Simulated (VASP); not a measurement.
# Ge (Fd-3m) in VASP: notebook

Ge is run at these levels: PBEsol, PBEsol-based screened hybrid with 25 % exact exchange; tasks: single point, relaxation of cell and atoms.

All numbers are computed with VASP 6.6.1; they aren't measurements. Logs are shortened: lines on timing, memory, paths and dates and some standing lists are left out, and cuts for length are marked.

### Step 1. The cell of the first run

It takes space group Fd-3m (No. 227, cubic). Conventional cell: a = 5.658 Å, b = 5.658 Å, c = 5.658 Å, α = 90.00°, β = 90.00°, γ = 90.00°. Within 3.2 Å of Ge (site symmetry -43m) lie 4 Ge at 2.45 Å.

### Step 2. Single point, PBEsol

INCAR

```
SYSTEM = Ge
ALGO = Fast
EDIFF = 1E-6
ENCUT = 250
GGA = PS
ISIF = 2
ISMEAR = 0
KPAR = 2
LASPH = .TRUE.
LCHARG = .FALSE.
LREAL = Auto
LWAVE = .FALSE.
NBANDS = 264
NCORE = 1
NELM = 120
PREC = Accurate
SIGMA = 0.05
```

KPOINTS

```
k-points
0
G
  2 2 3
  0 0 0
```

POSCAR

```
Ge
1.0
    0.0000000000      8.4867300000      8.4867300000
    8.4867300000      0.0000000000      8.4867300000
    5.6578200000      5.6578200000      0.0000000000
Ge
36
Direct
    0.2500000000      0.2500000000      0.3750000000
    0.2500000000      0.2500000000      0.8750000000
    0.2500000000      0.5833333333      0.3750000000
    0.2500000000      0.5833333333      0.8750000000
    0.2500000000      0.9166666667      0.3750000000
    0.2500000000      0.9166666667      0.8750000000
    0.5833333333      0.2500000000      0.3750000000
    0.5833333333      0.2500000000      0.8750000000
    0.5833333333      0.5833333333      0.3750000000
    0.5833333333      0.5833333333      0.8750000000
    0.5833333333      0.9166666667      0.3750000000
    0.5833333333      0.9166666667      0.8750000000
    0.9166666667      0.2500000000      0.3750000000
    0.9166666667      0.2500000000      0.8750000000
    0.9166666667      0.5833333333      0.3750000000
    0.9166666667      0.5833333333      0.8750000000
    0.9166666667      0.9166666667      0.3750000000
    0.9166666667      0.9166666667      0.8750000000
    0.1666666667      0.1666666667      0.2500000000
    0.1666666667      0.1666666667      0.7500000000
    0.1666666667      0.5000000000      0.2500000000
    0.1666666667      0.5000000000      0.7500000000
    0.1666666667      0.8333333333      0.2500000000
    0.1666666667      0.8333333333      0.7500000000
    0.5000000000      0.1666666667      0.2500000000
    0.5000000000      0.1666666667      0.7500000000
    0.5000000000      0.5000000000      0.2500000000
    0.5000000000      0.5000000000      0.7500000000
    0.5000000000      0.8333333333      0.2500000000
    0.5000000000      0.8333333333      0.7500000000
    0.8333333333      0.1666666667      0.2500000000
    0.8333333333      0.1666666667      0.7500000000
    0.8333333333      0.5000000000      0.2500000000
    0.8333333333      0.5000000000      0.7500000000
    0.8333333333      0.8333333333      0.2500000000
    0.8333333333      0.8333333333      0.7500000000
```

Potentials or basis: VASP PAW PBE potentials, release 64 (Ge_d).

The run is started by

```sh
$ cat potpaw_PBE.64/Ge_d/POTCAR > POTCAR
$ mpirun -np 4 vasp_std > vasp.out
```

OUTCAR:

```text
SYSTEM = Ge
   EDIFF = 1E-6
   ENCUT = 250
   GGA = PS
   ISIF = 2
   ISMEAR = 0
   LASPH = .TRUE.
   LREAL = Auto
   NELM = 120
   PREC = Accurate

 Found      6 irreducible k-points:

 Following reciprocal coordinates:
            Coordinates               Weight
  0.000000  0.000000  0.000000      1.000000
  0.500000  0.000000  0.000000      2.000000
  0.500000  0.500000  0.000000      1.000000
  0.000000  0.000000  0.333333      2.000000
  0.500000  0.000000  0.333333      4.000000
  0.500000  0.500000  0.333333      2.000000
   k-points           NKPTS =      6   k-points in BZ     NKDIM =      6   number of bands    NBANDS=    264
   number of dos      NEDOS =    301   number of ions     NIONS =     36
   total plane-waves  NPLWV = 172032
   dimension x,y,z NGX =    64 NGY =   64 NGZ =   42
   dimension x,y,z NGXF=   128 NGYF=  128 NGZF=   84
   ions per type =              36
   NGX,Y,Z   is equivalent  to a cutoff of   8.86,  8.86,  8.73 a.u.
   NGXF,Y,Z  is equivalent  to a cutoff of  17.73, 17.73, 17.45 a.u.
 SYSTEM =  Ge
   PREC   = accura    normal or accurate (medium, high low for compatibility)
   ISTART =      0    job   : 0-new  1-cont  2-samecut
   ICHARG =      2    charge: 1-file 2-atom 10-const
   ISPIN  =      1    spin polarized calculation?
   LNONCOLLINEAR =      F non collinear calculations
   LSORBIT =      F    spin-orbit coupling
   LASPH  =      T    aspherical Exc in radial PAW
   ENCUT  =  250.0 eV  18.37 Ry    4.29 a.u.  15.47 15.47 10.32*2*pi/ulx,y,z
   NELM   =    120;   NELMIN=  2; NELMDL= -5     # of ELM steps
   EDIFF  = 0.1E-05   stopping-criterion for ELM
   LREAL  =      T    real-space projection
   EDIFFG = 0.1E-04   stopping-criterion for IOM
   NSW    =      0    number of steps for IOM
   IBRION =     -1    ionic relax: 0-MD 1-quasi-New 2-CG
   NFREE  =      0    steps in history (QN), initial steepest desc. (CG)
   ISIF   =      2    stress and relaxation
   ISYM   =      2    0-nonsym 1-usesym 2-fastsym
   POTIM  = 0.5000    time-step for ionic-motion
   TEBEG  =    0.0;   TEEND  =   0.0 temperature during run
   PSTRESS=    0.0 pullay stress
   NELECT =     504.0000    total number of electrons
   NUPDOWN=      -1.0000    fix difference up-down
   EMIN   =  10.00;   EMAX   =-10.00  energy-range for DOS
   EFERMI =   0.00;   METHOD = LEGACY
   ISMEAR =     0;   SIGMA  =   0.05  broadening in eV -4-tet -1-fermi 0-gaus
   EFERMI_NEDOS =   21; number of points for ismear=-14 and -15
   IALGO  =     68    algorithm
   IMIX   =      4    mixing-type and parameters
     AMIX     =   0.40;   BMIX     =  1.00
     AMIX_MAG =   1.60;   BMIX_MAG =  1.00
  volume/ion in A,a.u.               =      22.64       152.78
  Fermi-wavevector in a.u.,A,eV,Ry     =   1.394756  2.635708 26.468033  1.945346
  Thomas-Fermi vector in A             =   2.518275
   LORBIT       =      0    0 simple, 1 ext, 2 COOP (PROOUT), +10 PAW based schemes
   GGA     = PS    functional components
   LHFCALC =     F    Hartree Fock is set to
   AEXX    =    0.0000 exact exchange contribution
   IVDW    =     0    specifies the selected vdW correction
   LEPSILON=     F    determine dielectric tensor
   LRPA    =     F    only Hartree local field effects (RPA)
 non-spin polarized calculation
 RMM-DIIS sequential band-by-band and
 Gauss-broadening in eV      SIGMA  =   0.05
  energy-cutoff  :      250.00
  volume of cell :      815.00
 maximum number of plane-waves:      7345
 NGX is ok and might be reduce to    64
   NGX = 31   NGY = 31   NGZ = 21

 number of electron     504.0000005 magnetization

 Free energy of the ion-electron system (eV)
  ---------------------------------------------------
  ext. energy  EPLUGINS =         0.00000000
  ---------------------------------------------------
  free energy    TOTEN  =      -173.69205153 eV

  energy without entropy =     -173.68448598  energy(sigma->0) =     -173.68826876

 E-fermi :   4.8790     XC(G=0): -10.1202

 val. band max:        4.8605701590   @ k =   0.0000   0.0000   0.0000
 cond. band min:       4.9725719189   @ k =   0.5000   0.5000   0.0000
 fundamental gap:      0.1120017599
 Fermi energy:         4.8789696846

 k-point     1 :       0.0000    0.0000    0.0000
  band No.  band energies     occupation
      1     -20.1286      2.00000
      2     -20.1286      2.00000
      3     -20.1267      2.00000
      4     -20.1267      2.00000
      5     -20.1258      2.00000
      6     -20.1258      2.00000
[... 256 lines left out ...]
    263       5.8233      0.00000
    264       6.0879      0.00000

 k-point     2 :       0.5000    0.0000    0.0000
  band No.  band energies     occupation
      1     -20.1299      2.00000
      2     -20.1299      2.00000
      3     -20.1299      2.00000
      4     -20.1299      2.00000
      5     -20.1278      2.00000
      6     -20.1278      2.00000
[... 256 lines left out ...]
    263       6.5273      0.00000
    264       6.5620      0.00000

 k-point     3 :       0.5000    0.5000    0.0000
  band No.  band energies     occupation
      1     -20.1299      2.00000
      2     -20.1299      2.00000
      3     -20.1299      2.00000
      4     -20.1299      2.00000
      5     -20.1286      2.00000
      6     -20.1286      2.00000
[... 256 lines left out ...]
    263       6.4555      0.00000
    264       6.5296      0.00000

 k-point     4 :       0.0000    0.0000    0.3333
  band No.  band energies     occupation
      1     -20.1286      2.00000
      2     -20.1286      2.00000
      3     -20.1267      2.00000
      4     -20.1267      2.00000
      5     -20.1258      2.00000
      6     -20.1250      2.00000
[... 256 lines left out ...]
    263       6.4654      0.00000
    264       6.6414      0.00000

 k-point     5 :       0.5000    0.0000    0.3333
  band No.  band energies     occupation
      1     -20.1299      2.00000
      2     -20.1299      2.00000
      3     -20.1287      2.00000
      4     -20.1287      2.00000
      5     -20.1286      2.00000
      6     -20.1278      2.00000
[... 256 lines left out ...]
    263       7.4449      0.00000
    264       7.5227      0.00000

 k-point     6 :       0.5000    0.5000    0.3333
  band No.  band energies     occupation
      1     -20.1299      2.00000
      2     -20.1299      2.00000
      3     -20.1286      2.00000
      4     -20.1286      2.00000
      5     -20.1278      2.00000
      6     -20.1278      2.00000
[... 256 lines left out ...]
    263       7.4897      0.00000
    264       7.5132      0.00000

------------------------ aborting loop because EDIFF is reached ----------------------------------------

  FORCE on cell =-STRESS in cart. coord.  units (eV):
  Direction    XX          YY          ZZ          XY          YZ          ZX
  --------------------------------------------------------------------------------------
  -------------------------------------------------------------------------------------
  Total      -95.1760618    -95.1760618    -95.1756164      0.0065231     -0.0020094     -0.0020097
  in kB     -187.1019956   -187.1019956   -187.1011200      0.0128234     -0.0039501     -0.0039507
  external PRESSURE =    -187.1017037 kB  Pullay stress =       0.0000000 kB

 VOLUME and BASIS-vectors are now :
 -----------------------------------------------------------------------------
  energy-cutoff  :      250.00
  volume of cell :      815.00
      direct lattice vectors                 reciprocal lattice vectors
     0.000000000  8.486730000  8.486730000    -0.058915507  0.058915507  0.058915507
     8.486730000  0.000000000  8.486730000     0.058915507 -0.058915507  0.058915507
     5.657820000  5.657820000  0.000000000     0.088373260  0.088373260 -0.088373260

 POSITION                                       TOTAL-FORCE (eV/Angst)
 -----------------------------------------------------------------------------------
      4.24336      4.24336      4.24336        -0.000056     -0.000056      0.000084
      7.07227      7.07227      4.24336        -0.000056     -0.000056      0.000084
      7.07227      4.24336      7.07227        -0.000056     -0.000056      0.000084
      9.90118      7.07227      7.07227        -0.000056     -0.000056      0.000084
      9.90119      4.24336      9.90119        -0.000056     -0.000056      0.000084
     12.73010      7.07227      9.90119        -0.000056     -0.000056      0.000084
[... 28 lines left out ...]
      8.48673      8.48673     14.14455         0.000056      0.000056     -0.000084
     11.31564     11.31564     14.14455         0.000056      0.000056     -0.000084
 -----------------------------------------------------------------------------------
    total drift:                               -0.001883     -0.001883      0.001817

  FREE ENERGIE OF THE ION-ELECTRON SYSTEM (eV)
  ---------------------------------------------------
  free  energy   TOTEN  =      -173.6920515329 eV

  energy  without entropy=     -173.6844859822  energy(sigma->0) =     -173.68826876
```

Run time: 17 min. Hardware: 4 MPI ranks of Intel Xeon Platinum 8488C (Sapphire Rapids), shared host; peak memory 0.43 GiB.

The run converged, but its numbers aren't listed here, since they failed a check.

Caveat: the cutoff lies under the usual one of these potentials, which adds a basis-set error; semilocal functionals underestimate gaps, so a narrow gap can read as zero; the PAW data sets were made with another functional, which shifts forces and pressure a little.

(Continued in part 2 of 2.)
